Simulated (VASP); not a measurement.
# Re8B15 (a cell with a defect): single point with PBE

Re8B15 (a cell with a defect):

```xyz
23
Lattice="2.8893 5.0044 0.0000 -2.8893 5.0044 0.0000 0.0000 0.0000 7.4505" Properties=species:S:1:pos:R:3 pbc="T T T"
Re    0.0080    1.6687    1.8690
Re   -0.0371    3.3260    5.5898
Re   -1.4497    4.1935    1.8690
Re   -1.4605    5.8404    5.6048
Re    1.4701    4.1961    1.8400
Re    1.4381    5.8313    5.5915
Re    0.0108    6.6898    1.8745
Re   -0.0190    8.3553    5.5915
B    -0.0062    1.6516    4.0938
B     0.0040    3.3497    0.3854
B    -0.0025    1.6789    7.1203
B    -1.4716    4.1898    4.0938
B    -1.4423    5.8509    0.3647
B    -1.4462    4.1794    7.1203
B    -1.4389    5.8529    3.3996
B     1.0880    3.9755    3.9079
B     1.4529    5.8522    0.3467
B     1.4410    4.1793    7.0854
B     1.4378    5.8361    3.3860
B    -0.0027    6.6821    4.0789
B     0.0064    8.3576    0.3468
B     0.0099    6.6893    7.1088
B    -0.0151    8.3526    3.3860
```

```json
{"Program": "VASP 6.6.1", "Task": "single point", "Functional": "PBE", "Potentials or basis": "VASP PAW PBE potentials, release 64 (Re, B)", "Cutoff": "520 eV", "k mesh": "3 × 3 × 2", "Occupations": "fermi-dirac, width 0.1 eV", "Spin": "no spin polarisation", "Dipole correction": "no", "Further INCAR settings": "LREAL = Auto; ALGO = Fast; EDIFF = 1e-06; NBANDS = 68"}
```

```json
{
  "Pressure": "5.0 GPa",
  "Largest force": "1.900 eV/Å",
  "Band gap on the k mesh": "none (metal or under the smearing width)"
}
```

Forces in eV/Å, atoms in the order of the input:
```
Re  -0.081 -0.063 -0.035
Re  -0.104 -0.060 -0.195
Re  -0.095 -0.038 -0.035
Re  -0.025 -0.015 -0.040
Re  -0.067 -0.038 -0.035
Re  -0.033 -0.099 -0.071
Re  -0.070 -0.041  0.012
Re  -0.103  0.021 -0.071
B   -0.072 -0.085 -0.045
B   -0.041 -0.024 -0.045
B   -0.063 -0.043 -0.013
B   -0.110 -0.019 -0.045
B   -0.040 -0.023 -0.016
B   -0.068 -0.033 -0.013
B   -0.034 -0.020  0.002
B    1.522  0.879  0.723
B   -0.036  0.001 -0.055
B   -0.083 -0.048 -0.003
B   -0.100 -0.174  0.032
B   -0.063 -0.036 -0.022
B   -0.017 -0.031 -0.055
B   -0.018 -0.011 -0.005
B   -0.201  0.000  0.032
```

Stress tensor (GPa, compression positive):
```
 0.46 -1.66 -2.39
-1.66  2.37 -1.38
-2.39 -1.38 12.10
```

Levels at points of the mesh, in eV from the Fermi level:
| k point | band 48 | band 49 | band 50 | band 51 | band 52 | band 53 |
| --- | --- | --- | --- | --- | --- | --- |
| (0.00, 0.00, 0.00) | -0.74 | -0.47 | -0.21 | 0.03 | 0.46 | 0.52 |
| (0.00, 0.00, 0.50) | -0.32 | -0.24 | 0.22 | 2.07 | 2.11 | 2.20 |

Run time: 14 min on 1 thread of AMD EPYC 7R13 Processor (Zen 3), on a shared host, peak memory 0.34 GiB.

Caveat: the k mesh is coarse (spacing up to 0.42 Å⁻¹), so the values aren't converged. The run has no spin-orbit coupling, so splittings on Re are missing.
